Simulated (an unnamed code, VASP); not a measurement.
# CdCu2GeSe4: VASP beside the unnamed code

Wanted: the spread between two codes on one cell, functional and k mesh. The cell is taken from a series of runs on this material, whose earlier steps may have relaxed, scaled, displaced or heated it; both programs get it as it stands.

Calculated with the unnamed code; plane waves, with VASP 6.6.1 beside it; PBEsol.

### 1. The structure

The structure is tetragonal, space group I-42m (No. 121). The conventional cell has a = 5.748 Å, b = 5.748 Å, c = 11.053 Å, α = 90.00°, β = 90.00°, γ = 90.00°. Nearest to Cd lie 4 Se at 2.65 Å. Cu has 4 Se at 2.41 Å nearest. Ge has 4 Se at 2.38 Å nearest. Se has 1 Ge at 2.38 Å and 2 Cu at 2.41 Å and 1 Cd at 2.65 Å nearest. Farther neighbours and most contacts between anions are not listed.

### 2. VASP: relaxation of cell and atoms, PBEsol

The relaxed volume is the usual yardstick between codes: in a stiff, nearly cubic crystal its relative difference is about their pressure difference at one cell divided by the bulk modulus.

Lines of VASP's logs that name or quote its potential files are left out.

File INCAR:

```
SYSTEM = CdCu2GeSe4
PREC = Accurate
ENCUT = 600
EDIFF = 1E-07
NELM = 120
ISMEAR = 0
SIGMA = 0.1
LREAL = .FALSE.
ALGO = Normal
GGA = PS
NBANDS = 44
LASPH = .TRUE.
LORBIT = 11
LWAVE = .FALSE.
LCHARG = .FALSE.
ISIF = 3
IBRION = 2
NSW = 80
EDIFFG = -0.005
GGA_COMPAT = .FALSE.
NELMIN = 4
KPAR = 2
```

File POSCAR:

```
CdCu2GeSe4
1.0
   -2.8741000000      2.8741000000      5.5266500000
    2.8741000000     -2.8741000000      5.5266500000
    2.8741000000      2.8741000000     -5.5266500000
Cd Cu Ge Se
1 2 1 4
Direct
    0.0000000000      0.0000000000      0.0000000000
    0.2500000000      0.7500000000      0.5000000000
    0.7500000000      0.2500000000      0.5000000000
    0.5000000000      0.5000000000      0.0000000000
    0.4041999636      0.4041999636      0.5409999652
    0.5958000364      0.1368000016      0.0000000000
    0.8631999984      0.8631999984      0.4590000348
    0.1368000016      0.5958000364      0.0000000000
```

File KPOINTS:

```
Automatic mesh
0
Gamma
8 8 8
0 0 0
```

The projector-augmented-wave data sets are Cd, Cu, Ge_d and Se (PBE family, release 64).

The run is started by

```
$ mpirun -np 2 vasp_std
```

Numbers of over 12 decimals in the logs are rounded to 6 here.

The log of the run:

```text
[banner, memory and clock lines left out]
running    2 mpi-ranks, on    1 nodes
 distrk:  each k-point on    1 cores,    2 groups
 distr:  one band on    1 cores,    1 groups

 POSCAR found type information on POSCAR CdCuGeSe
 POSCAR found :  4 types and       8 ions
|                                                                             |
|               ----> ADVICE to this user running VASP <----                  |
|                                                                             |
|     You enforced a specific xc type in the INCAR file but a different       |
|     [... a line on the potential file left out ...]
|     I HOPE YOU KNOW WHAT YOU ARE DOING!                                     |
|                                                                             |

 LDA part: xc-table for (Slater+PW92), standard interpolation
 POSCAR, INCAR and KPOINTS ok, starting setup
 FFT: planning ... GRIDC
 FFT: planning ... GRID_SOFT
 FFT: planning ... GRID
 WAVECAR not read
 entering main loop
       N       E                     dE             d eps       ncg     rms          rms(c)
DAV:   1     0.781548609881E+03    0.78155E+03   -0.34649E+04  6268   0.264E+03
DAV:   2     0.104363519856E+03   -0.67719E+03   -0.65487E+03  5200   0.753E+02
DAV:   3    -0.241132700303E+02   -0.12848E+03   -0.12503E+03  6324   0.221E+02
DAV:   4    -0.343296137020E+02   -0.10216E+02   -0.10089E+02  6872   0.650E+01
DAV:   5    -0.347152142647E+02   -0.38560E+00   -0.38474E+00  7104   0.130E+01    0.137E+01
DAV:   6    -0.348704498240E+02   -0.15524E+00   -0.39280E+01  7288   0.960E+01    0.103E+01
DAV:   7    -0.325932421883E+02    0.22772E+01   -0.92069E+00  6696   0.748E+01    0.530E+00
DAV:   8    -0.328020596583E+02   -0.20882E+00   -0.43836E+00  8160   0.261E+01    0.371E+00
DAV:   9    -0.326697789937E+02    0.13228E+00   -0.15032E+00  7416   0.214E+01    0.848E-01
DAV:  10    -0.326611548559E+02    0.86241E-02   -0.13145E-01  7544   0.729E+00    0.241E-01
DAV:  11    -0.326618266656E+02   -0.67181E-03   -0.14755E-02  8100   0.173E+00    0.130E-01
DAV:  12    -0.326618095270E+02    0.17139E-04   -0.20244E-03  8116   0.724E-01    0.274E-02
DAV:  13    -0.326618249809E+02   -0.15454E-04   -0.15326E-04  7592   0.115E-01    0.217E-02
DAV:  14    -0.326618276273E+02   -0.26464E-05   -0.15259E-05  7512   0.283E-02    0.560E-03
DAV:  15    -0.326618287912E+02   -0.11639E-05   -0.16177E-06  7416   0.141E-02    0.242E-03
DAV:  16    -0.326618289159E+02   -0.12468E-06   -0.67577E-07  6384   0.979E-03    0.787E-04
DAV:  17    -0.326618288912E+02    0.24714E-07   -0.55911E-08  3332   0.436E-03
   1 F= -.32661829E+02 E0= -.32661564E+02  d E =-.326618E+02
[... from here on, the cycles between the ionic steps are left out ...]
   2 F= -.32691721E+02 E0= -.32691459E+02  d E =-.298920E-01
   3 F= -.32700600E+02 E0= -.32700339E+02  d E =-.387712E-01
   4 F= -.32700592E+02 E0= -.32700331E+02  d E =-.387632E-01
   5 F= -.32700744E+02 E0= -.32700483E+02  d E =-.151737E-03
   6 F= -.32700768E+02 E0= -.32700507E+02  d E =-.175579E-03
   7 F= -.32700857E+02 E0= -.32700596E+02  d E =-.891838E-04
   8 F= -.32700936E+02 E0= -.32700675E+02  d E =-.168113E-03
   9 F= -.32700945E+02 E0= -.32700684E+02  d E =-.177225E-03
  10 F= -.32700947E+02 E0= -.32700686E+02  d E =-.218808E-05
  11 F= -.32700951E+02 E0= -.32700690E+02  d E =-.652562E-05
 curvature:  -0.52 expect dE=-0.656E-05 dE for cont linesearch -0.131E-06
 trial: gam= 0.50341 g(F)=  0.533E-05 g(S)=  0.718E-05 ort = 0.241E-05 (trialstep = 0.149E+01)
 search vector abs. value=  0.208E-04
 bond charge predicted
       N       E                     dE             d eps       ncg     rms          rms(c)
DAV:   1    -0.327010345591E+02   -0.83165E-04   -0.30769E-03  7220   0.531E-01    0.730E-02
DAV:   2    -0.327010091698E+02    0.25389E-04   -0.94775E-04  6984   0.589E-01    0.420E-02
DAV:   3    -0.327009672330E+02    0.41937E-04   -0.26715E-04  6876   0.355E-01    0.186E-02
DAV:   4    -0.327009633374E+02    0.38956E-05   -0.20597E-05  7432   0.312E-02    0.107E-02
DAV:   5    -0.327009626261E+02    0.71123E-06   -0.48065E-06  7796   0.456E-02    0.325E-03
DAV:   6    -0.327009626047E+02    0.21476E-07   -0.12180E-06  6232   0.169E-02    0.847E-04
DAV:   7    -0.327009626008E+02    0.39199E-08   -0.75776E-08  3092   0.377E-03
  12 F= -.32700963E+02 E0= -.32700702E+02  d E =-.112152E-04
 trial-energy change:   -0.000011  1 .order   -0.000010   -0.000020    0.000000
 step:   1.4720(harm=  1.4664)  dis= 0.00062  next Energy=   -32.700963 (dE=-0.112E-04)
 reached required accuracy - stopping structural energy minimisation
```

OUTCAR, selected parts (step 2):

```text
ion  position               nearest neighbor table
   1  0.000  0.000  0.000-   7 2.65   6 2.65   8 2.65   5 2.65
   2  0.250  0.750  0.500-   7 2.41   6 2.41   5 2.41   8 2.41
   3  0.750  0.250  0.500-   7 2.41   5 2.41   8 2.41   6 2.41
   4  0.500  0.500  0.000-   5 2.38   6 2.38   7 2.38   8 2.38
   5  0.404  0.404  0.541-   4 2.38   3 2.41   2 2.41   1 2.65
   6  0.596  0.137  0.000-   4 2.38   3 2.41   2 2.41   1 2.65
   7  0.863  0.863  0.459-   4 2.38   3 2.41   2 2.41   1 2.65
   8  0.137  0.596  0.000-   4 2.38   2 2.41   3 2.41   1 2.65

  LATTYP: Found a body centered tetragonal cell.
 ALAT       =     5.7482000000
 C/A-ratio  =     1.9229149995

 Subroutine GETGRP returns: Found  8 space group operations
 (whereof  8 operations were pure point group operations)

The static configuration has the point symmetry D_2d.

 Found     59 irreducible k-points:

   k-points           NKPTS =     59   k-points in BZ     NKDIM =     59   number of bands    NBANDS=     44

   dimension x,y,z NGX =    56 NGY =   56 NGZ =   56
   dimension x,y,z NGXF=   112 NGYF=  112 NGZF=  112

   ENCUT  =  600.0 eV  44.10 Ry    6.64 a.u.  13.70 13.70 13.70*2*pi/ulx,y,z

   NELECT =      72.0000    total number of electrons

 k-points in reciprocal lattice and weights: Automatic mesh
   0.00000000  0.00000000  0.00000000       0.002
   0.12500000  0.00000000 -0.00000000       0.016
   0.25000000  0.00000000 -0.00000000       0.016
   0.37500000  0.00000000 -0.00000000       0.016
   0.50000000  0.00000000 -0.00000000       0.008
   0.12500000  0.12500000 -0.00000000       0.016
   0.25000000  0.12500000 -0.00000000       0.031
   0.37500000  0.12500000 -0.00000000       0.031
   0.50000000  0.12500000 -0.00000000       0.031
[...]
-0.37500000 -0.37500000  0.37500000       0.004
   0.50000000  0.50000000  0.50000000       0.002

 average (electrostatic) potential at core
       1 -38.2051       2 -66.9308       3 -66.9308       4 -76.3591       5 -55.0510
       6 -55.0510       7 -55.0510       8 -55.0510

 E-fermi :   3.5236

 k-point     1 :       0.0000    0.0000    0.0000
  band No.  band energies     occupation
    ...
     33       1.7167      2.00000
     34       3.2487      1.99990
     35       3.4498      1.70358
     36       3.4498      1.70357
     37       3.4642      1.59942
     38       5.1737      0.00000
     39       6.2752      0.00000
     40       6.3872      0.00000
     41       6.8000      0.00000
     42       6.8000      0.00000
    ...

 k-point     2 :       0.1250    0.0000   -0.0000
  band No.  band energies     occupation
    ...
     32       1.6641      2.00000
     33       1.8409      2.00000
     34       2.7090      2.00000
     35       3.2945      1.99880
     36       3.3977      1.92516
     37       4.0129      0.00000
     38       5.3859      0.00000
     39       6.0531      0.00000
     40       6.6020      0.00000
     41       6.7686      0.00000
    ...

 k-point     3 :       0.2500    0.0000   -0.0000
  band No.  band energies     occupation
    ...
     32       1.8054      2.00000
     33       2.1018      2.00000
     34       2.2543      2.00000
     35       2.9240      2.00000
     36       3.2075      1.99999
     37       4.5303      0.00000
     38       5.7324      0.00000
     39       6.0442      0.00000
     40       6.5533      0.00000
     41       6.8935      0.00000
    ...

  Total        0.0011764      0.0011764     -0.0077523      0.0000000     -0.0000000      0.0000000
  in kB        0.0103728      0.0103728     -0.0683553      0.0000000     -0.0000000      0.0000000
  external PRESSURE =      -0.0158699 kB  Pullay stress =       0.0000000 kB

  energy-cutoff  :      600.00
  volume of cell :      181.71
      direct lattice vectors                 reciprocal lattice vectors
    -2.869625663  2.869625663  5.516420030     0.000000000  0.174238754  0.090638493
     2.869625663 -2.869625663  5.516420030     0.174238754  0.000000000  0.090638493
     2.869625663  2.869625663 -5.516420030     0.174238754  0.174238754  0.000000000

 POSITION                                       TOTAL-FORCE (eV/Angst)
 -----------------------------------------------------------------------------------
      0.00000      0.00000     -0.00000         0.000000      0.000000      0.000000
      2.86963     -0.00000      2.75821         0.000000      0.000000     -0.000000
     -0.00000      2.86963      2.75821        -0.000000     -0.000000      0.000000
      0.00000      0.00000      5.51642         0.000000      0.000000     -0.000000
      1.53578      1.53578      1.51140         0.000382      0.000382     -0.000683
     -1.33384      1.33384      4.00502         0.000382     -0.000382      0.000683
      1.33384      1.33384      7.02782        -0.000382     -0.000382     -0.000683
      1.33384     -1.33384      4.00502        -0.000382      0.000382      0.000683
 -----------------------------------------------------------------------------------
    total drift:                               -0.000003     -0.000003     -0.000003

  FREE ENERGIE OF THE ION-ELECTRON SYSTEM (eV)
  ---------------------------------------------------
  free  energy   TOTEN  =       -32.7009626008 eV

  energy  without entropy=      -32.7004408794  energy(sigma->0) =      -32.70070174

 reached required accuracy - stopping structural energy minimisation

 total charge
# of ion       s       p       d       tot
------------------------------------------
    1        0.461   0.309   9.546  10.317
    2        0.388   0.367   9.255  10.011
    3        0.388   0.367   9.255  10.011
    4        1.138   1.074  10.085  12.297
    5        1.454   2.348   0.051   3.854
    6        1.454   2.348   0.051   3.854
    7        1.454   2.348   0.051   3.854
    8        1.454   2.348   0.051   3.854
--------------------------------------------------
tot          8.191  11.511  38.348  58.050

[... 3 further parts left out ...]
```

This run has no spin polarisation, so a moment on Cu, if there is one, isn't seen. The run keeps the 8 symmetry operations of its start, so it cannot find a distortion of lower symmetry.

(Part 1 of 2 ends here.)

[Lines on the potential files, build, host, timing and source positions are cut from VASP's logs without a mark.]

[Logs are printed without paths, hosts, clocks, repeated set-up lines and the standing remarks that a program may print on its own settings, such as how far it seeks lower states.]

[Hosts, paths, dates, database ids (printed as entryN), source tags and the programs' standing remarks are cut or masked in the printed files.]

[VASP runs that did not converge can be left out without a line of their own.]
